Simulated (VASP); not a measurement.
# ScAg4 (I4/m) in VASP: single point with r2SCAN

Aim: the single point of ScAg4 with r2SCAN.

Everything below comes from runs of VASP 6.6.1. Logs are shortened: lines on timing, memory, paths and dates and some standing lists are left out, and cuts for length are marked.

### Step 1. The cell of the first run

It takes space group I4/m (No. 87, tetragonal). Conventional cell: a = 6.679 Å, b = 6.679 Å, c = 4.134 Å, α = 90.00°, β = 90.00°, γ = 90.00°. Within 3.9 Å of Ag (site symmetry m) lie 3 Sc at 2.96 to 2.99 Å and 9 Ag at 2.96 to 2.99 Å. Sc (site symmetry 4/m) has 12 Ag at 2.96 to 2.99 Å within 3.9 Å.

### Step 2. Single point, r2SCAN

The input, POSCAR:

```
ScAg4
1.0
    0.0000000000      0.0000000000      4.1336720000
    3.3395710000     -3.3395710000      2.0668360000
    3.3395710000      3.3395710000     -2.0668360000
Ag Sc
4 1
Direct
    0.4000000000      0.8000000000      0.6000000000
    0.2000000000      0.4000000000      0.8000000000
    0.6000000000      0.2000000000      0.4000000000
    0.8000000000      0.6000000000      0.2000000000
    0.0000000000      0.0000000000      0.0000000000
```

The input, INCAR.step1:

```
PREC = Accurate
ENCUT = 520
ISMEAR = -1
SIGMA = 0.1
LREAL = False
LASPH = True
NELM = 100
NBANDS = 36
GGA = PE
ALGO = Normal
EDIFF = 1E-4
LWAVE = True
LCHARG = False
```

The input, INCAR.step2:

```
PREC = Accurate
ENCUT = 520
EDIFF = 1E-6
ISMEAR = -1
SIGMA = 0.1
LREAL = False
LASPH = True
NELM = 100
ALGO = Normal
ISIF = 2
LWAVE = False
LCHARG = True
METAGGA = R2SCAN
LMIXTAU = True
LELF = True
LVHAR = True
NBANDS = 36
ISTART = 1
```

The input, KPOINTS:

```
regular mesh
0
Gamma
  8 8 8
```

Potentials or basis: VASP PAW PBE potentials, release 64 (Ag, Sc_sv).

Started as:

```bash
$ cat potpaw_PBE.64/Ag/POTCAR potpaw_PBE.64/Sc_sv/POTCAR > POTCAR
$ cp INCAR.step1 INCAR
$ mpirun -np 1 vasp_std > vasp.out
$ cp INCAR.step2 INCAR
$ mpirun -np 1 vasp_std > vasp.out
```

OUTCAR:

```text
PREC = Accurate
   ENCUT = 520
   EDIFF = 1E-6
   ISMEAR = -1
   LREAL = False
   LASPH = True
   NELM = 100
   ISIF = 2
   METAGGA = R2SCAN
   ISTART = 1

 ion  position               nearest neighbor table
   1  0.400  0.800  0.600-   2 2.96   4 2.96   4 2.96   5 2.96   3 2.96   2 2.96   5 2.96   3 2.96
                             3 2.99   4 2.99   2 2.99   5 2.99
   2  0.200  0.400  0.800-   1 2.96   3 2.96   3 2.96   5 2.96   4 2.96   1 2.96   5 2.96   4 2.96
                             4 2.99   3 2.99   1 2.99   5 2.99
   3  0.600  0.200  0.400-   4 2.96   2 2.96   2 2.96   5 2.96   1 2.96   4 2.96   5 2.96   1 2.96
                             1 2.99   2 2.99   4 2.99   5 2.99
   4  0.800  0.600  0.200-   3 2.96   1 2.96   1 2.96   5 2.96   2 2.96   3 2.96   5 2.96   2 2.96
                             2 2.99   3 2.99   1 2.99   5 2.99
   5  0.000  0.000  0.000-   4 2.96   1 2.96   3 2.96   2 2.96   3 2.96   4 2.96   1 2.96   2 2.96
                             3 2.99   2 2.99   4 2.99   1 2.99

  LATTYP: Found a body centered tetragonal cell.
 ALAT       =     6.6791420000
 C/A-ratio  =     0.6188926662

  Lattice vectors:

 A1 = (   3.3395710000,  -3.3395710000,  -2.0668360000)
 A2 = (  -3.3395710000,   3.3395710000,  -2.0668360000)
 A3 = (   3.3395710000,   3.3395710000,   2.0668360000)

Analysis of symmetry for initial positions (statically):
=====================================================================
 Subroutine PRICEL returns:
 Original cell was already a primitive cell.

 Routine SETGRP: Setting up the symmetry group for a
 body centered tetragonal supercell.

 Subroutine GETGRP returns: Found  8 space group operations
 (whereof  8 operations were pure point group operations)
 out of a pool of 16 trial point group operations.

The static configuration has the point symmetry C_4h.

Analysis of symmetry for dynamics (positions and initial velocities):
=====================================================================
 Subroutine PRICEL returns:
 Original cell was already a primitive cell.

 Routine SETGRP: Setting up the symmetry group for a
 body centered tetragonal supercell.

 Subroutine GETGRP returns: Found  8 space group operations
 (whereof  8 operations were pure point group operations)
 out of a pool of 16 trial point group operations.

The dynamic configuration has the point symmetry C_4h.

 Subroutine INISYM returns: Found  8 space group operations
 (whereof  8 operations are pure point group operations),
 and found     1 'primitive' translations

----------------------------------------------------------------------------------------

                                     Primitive cell

  volume of cell :      92.2035

  direct lattice vectors                    reciprocal lattice vectors
     0.000000000  0.000000000  4.133672000     0.000000000  0.149719829  0.241915662
     3.339571000 -3.339571000  2.066836000     0.149719829 -0.149719829  0.000000000
     3.339571000  3.339571000 -2.066836000     0.149719829  0.149719829  0.000000000

  length of vectors
     4.133672000  5.155315701  5.155315701     0.284498181  0.211735813  0.211735813

  position of ions in fractional coordinates (direct lattice)
     0.400000000  0.800000000  0.600000000
     0.200000000  0.400000000  0.800000000
     0.600000000  0.200000000  0.400000000
     0.800000000  0.600000000  0.200000000
     0.000000000  0.000000000  0.000000000

  ion indices of the primitive-cell ions
   primitive index   ion index
                 1           1
                 2           2
                 3           3
                 4           4
                 5           5

----------------------------------------------------------------------------------------

 KPOINTS: regular mesh

Automatic generation of k-mesh.
 Grid dimensions read from file:
 generate k-points for:    8    8    8

 Generating k-lattice:

  Cartesian coordinates                     Fractional coordinates (reciprocal lattice)
     0.000000000  0.018714979  0.030239458     0.125000000  0.000000000  0.000000000
     0.018714979 -0.018714979  0.000000000     0.000000000  0.125000000  0.000000000
     0.018714979  0.018714979  0.000000000     0.000000000  0.000000000  0.125000000

  Length of vectors
     0.035562273  0.026466977  0.026466977

  Shift w.r.t. Gamma in fractional coordinates (k-lattice)
     0.000000000  0.000000000  0.000000000

 Subroutine IBZKPT returns following result:
 ===========================================

 Found     78 irreducible k-points:

 Following reciprocal coordinates:
            Coordinates               Weight
  0.000000  0.000000  0.000000      1.000000
  0.125000  0.000000  0.000000      8.000000
  0.250000  0.000000  0.000000      8.000000
  0.375000  0.000000  0.000000      8.000000
  0.500000  0.000000  0.000000      4.000000
  0.000000  0.125000  0.000000      4.000000
[... 16 lines left out ...]
  0.250000  0.500000  0.000000      8.000000
 -0.125000  0.250000  0.000000      8.000000
 [... further k-points ...]
   k-points           NKPTS =     78   k-points in BZ     NKDIM =     78   number of bands    NBANDS=     36
   number of dos      NEDOS =    301   number of ions     NIONS =      5
   total plane-waves  NPLWV =  51200
   dimension x,y,z NGX =    32 NGY =   40 NGZ =   40
   dimension x,y,z NGXF=    64 NGYF=   80 NGZF=   80
   ions per type =               4   1
   NGX,Y,Z   is equivalent  to a cutoff of  12.87, 12.90, 12.90 a.u.
   NGXF,Y,Z  is equivalent  to a cutoff of  25.74, 25.80, 25.80 a.u.
 SYSTEM =  unknown system
   PREC   = accura    normal or accurate (medium, high low for compatibility)
   ISTART =      1    job   : 0-new  1-cont  2-samecut
   ICHARG =      0    charge: 1-file 2-atom 10-const
   ISPIN  =      1    spin polarized calculation?
   LNONCOLLINEAR =      F non collinear calculations
   LSORBIT =      F    spin-orbit coupling
   LASPH  =      T    aspherical Exc in radial PAW
   ENCUT  =  520.0 eV  38.22 Ry    6.18 a.u.   7.69  9.59  9.59*2*pi/ulx,y,z
   NELM   =    100;   NELMIN=  2; NELMDL=  0     # of ELM steps
   EDIFF  = 0.1E-05   stopping-criterion for ELM
   LREAL  =      F    real-space projection
   EDIFFG = 0.1E-04   stopping-criterion for IOM
   NSW    =      0    number of steps for IOM
   IBRION =     -1    ionic relax: 0-MD 1-quasi-New 2-CG
   NFREE  =      0    steps in history (QN), initial steepest desc. (CG)
   ISIF   =      2    stress and relaxation
   ISYM   =      2    0-nonsym 1-usesym 2-fastsym
   POTIM  = 0.5000    time-step for ionic-motion
   TEBEG  =    0.0;   TEEND  =   0.0 temperature during run
   PSTRESS=    0.0 pullay stress
   NELECT =      55.0000    total number of electrons
   NUPDOWN=      -1.0000    fix difference up-down
   EMIN   =  10.00;   EMAX   =-10.00  energy-range for DOS
   EFERMI =   0.00;   METHOD = LEGACY
   ISMEAR =    -1;   SIGMA  =   0.10  broadening in eV -4-tet -1-fermi 0-gaus
   EFERMI_NEDOS =   21; number of points for ismear=-14 and -15
   IALGO  =     38    algorithm
   IMIX   =      4    mixing-type and parameters
     AMIX     =   0.40;   BMIX     =  1.00
     AMIX_MAG =   1.60;   BMIX_MAG =  1.00
  volume/ion in A,a.u.               =      18.44       124.44
  Fermi-wavevector in a.u.,A,eV,Ry     =   1.378097  2.604227 25.839541  1.899153
  Thomas-Fermi vector in A             =   2.503190
   LORBIT       =      0    0 simple, 1 ext, 2 COOP (PROOUT), +10 PAW based schemes
   METAGGA = R2SCAN    functional components
   LHFCALC =     F    Hartree Fock is set to
   AEXX    =    0.0000 exact exchange contribution
   IVDW    =     0    specifies the selected vdW correction
   LEPSILON=     F    determine dielectric tensor
   LRPA    =     F    only Hartree local field effects (RPA)
 non-spin polarized calculation
  energy-cutoff  :      520.00
  volume of cell :       92.20
 maximum number of plane-waves:      2511
   NGX = 15   NGY = 19   NGZ = 19

 number of electron      55.0000005 magnetization

 Free energy of the ion-electron system (eV)
  ---------------------------------------------------
  ext. energy  EPLUGINS =         0.00000000
  ---------------------------------------------------
  free energy    TOTEN  =       -97.75678474 eV

  energy without entropy =      -97.70179724  energy(sigma->0) =      -97.72929099

 E-fermi :   7.3836     XC(G=0): -12.4696

 val. band max:        7.3527802246   @ k =   0.1250   0.3750   0.2500
 cond. band min:       7.4184046132   @ k =  -0.1250   0.3750  -0.1250
 fundamental gap:      0.0656243886
 Fermi energy:         7.3836095875

 k-point     1 :       0.0000    0.0000    0.0000
  band No.  band energies     occupation
      1     -44.9895      2.00000
      2     -22.6595      2.00000
      3     -22.6595      2.00000
      4     -22.5966      2.00000
      5      -0.2251      2.00000
      6       1.4522      2.00000
[... 28 lines left out ...]
     35      14.7871      0.00000
     36      15.3934      0.00000

 k-point     2 :       0.1250    0.0000    0.0000
  band No.  band energies     occupation
      1     -44.9894      2.00000
      2     -22.6594      2.00000
      3     -22.6594      2.00000
      4     -22.5993      2.00000
      5       0.0026      2.00000
      6       1.3873      2.00000
[... 28 lines left out ...]
     35      12.8233      0.00000
     36      13.7085      0.00000

 k-point     3 :       0.2500    0.0000    0.0000
  band No.  band energies     occupation
      1     -44.9890      2.00000
      2     -22.6592      2.00000
      3     -22.6592      2.00000
      4     -22.6059      2.00000
      5       0.6202      2.00000
      6       1.3136      2.00000
[... 28 lines left out ...]
     35      12.6890      0.00000
     36      12.9941      0.00000
[... 742 lines left out ...]
 k-point    23 :       0.2500    0.5000    0.0000
  band No.  band energies     occupation
      1     -44.9890      2.00000
      2     -22.6605      2.00000
      3     -22.6589      2.00000
      4     -22.6057      2.00000
      5       1.0434      2.00000
      6       1.1874      2.00000
[... 28 lines left out ...]
     35      12.4205      0.00000
     36      14.0829      0.00000

 k-point    24 :      -0.1250    0.2500    0.0000
  band No.  band energies     occupation
      1     -44.9893      2.00000
      2     -22.6610      2.00000
      3     -22.6590      2.00000
      4     -22.5991      2.00000
      5       0.6763      2.00000
      6       1.0782      2.00000
[... 28 lines left out ...]
     35      12.7013      0.00000
     36      13.1832      0.00000

 [... further k-points ...]

------------------------ aborting loop because EDIFF is reached ----------------------------------------

  FORCE on cell =-STRESS in cart. coord.  units (eV):
  Direction    XX          YY          ZZ          XY          YZ          ZX
  --------------------------------------------------------------------------------------
  -------------------------------------------------------------------------------------
  Total       -1.9103506     -1.9103506     -1.9775380      0.0000011      0.0000000      0.0000000
  in kB      -33.1952768    -33.1952768    -34.3627610      0.0000188      0.0000000      0.0000000
  external PRESSURE =     -33.5844382 kB  Pullay stress =       0.0000000 kB

 VOLUME and BASIS-vectors are now :
 -----------------------------------------------------------------------------
  energy-cutoff  :      520.00
  volume of cell :       92.20
      direct lattice vectors                 reciprocal lattice vectors
     0.000000000  0.000000000  4.133672000     0.000000000  0.149719829  0.241915662
     3.339571000 -3.339571000  2.066836000     0.149719829 -0.149719829  0.000000000
     3.339571000  3.339571000 -2.066836000     0.149719829  0.149719829  0.000000000

 POSITION                                       TOTAL-FORCE (eV/Angst)
 -----------------------------------------------------------------------------------
      4.67540     -0.66791      2.06684        -0.015392      0.018580      0.000000
      4.00749      1.33583      0.00000        -0.018580     -0.015392     -0.000000
      2.00374      0.66791      2.06684         0.015392     -0.018580     -0.000000
      2.67166     -1.33583      4.13367         0.018580      0.015392      0.000000
      0.00000      0.00000      0.00000        -0.000000      0.000000     -0.000000
 -----------------------------------------------------------------------------------
    total drift:                               -0.000000     -0.000000     -0.000000

  FREE ENERGIE OF THE ION-ELECTRON SYSTEM (eV)
  ---------------------------------------------------
  free  energy   TOTEN  =       -97.7567847424 eV

  energy  without entropy=      -97.7017972449  energy(sigma->0) =      -97.72929099
```

Run time: 11 min. Hardware: 1 thread of Intel Xeon Platinum 8488C (Sapphire Rapids), shared host; peak memory 0.38 GiB.

What came out:

```
Free energy            : -97.7568 eV
Pressure               : -3.4 GPa
Largest force          : 0.024 eV/Å
Band gap on the k mesh : zero (an odd number of electrons rules out a gap without spin polarisation)
```

Forces in eV/Å, atoms in the order of the input:
```
Ag  -0.015  0.019  0.000
Ag  -0.019 -0.015  0.000
Ag   0.015 -0.019  0.000
Ag   0.019  0.015  0.000
Sc   0.000  0.000  0.000
```

Stress tensor (GPa, compression positive):
```
-3.32  0.00  0.00
 0.00 -3.32  0.00
 0.00  0.00 -3.44
```

Caveat: the cell stands under tension; the PAW data sets were made with another functional, which shifts forces and pressure a little.

The gap in the log of VASP goes by the Fermi energy; the results here count the filled bands.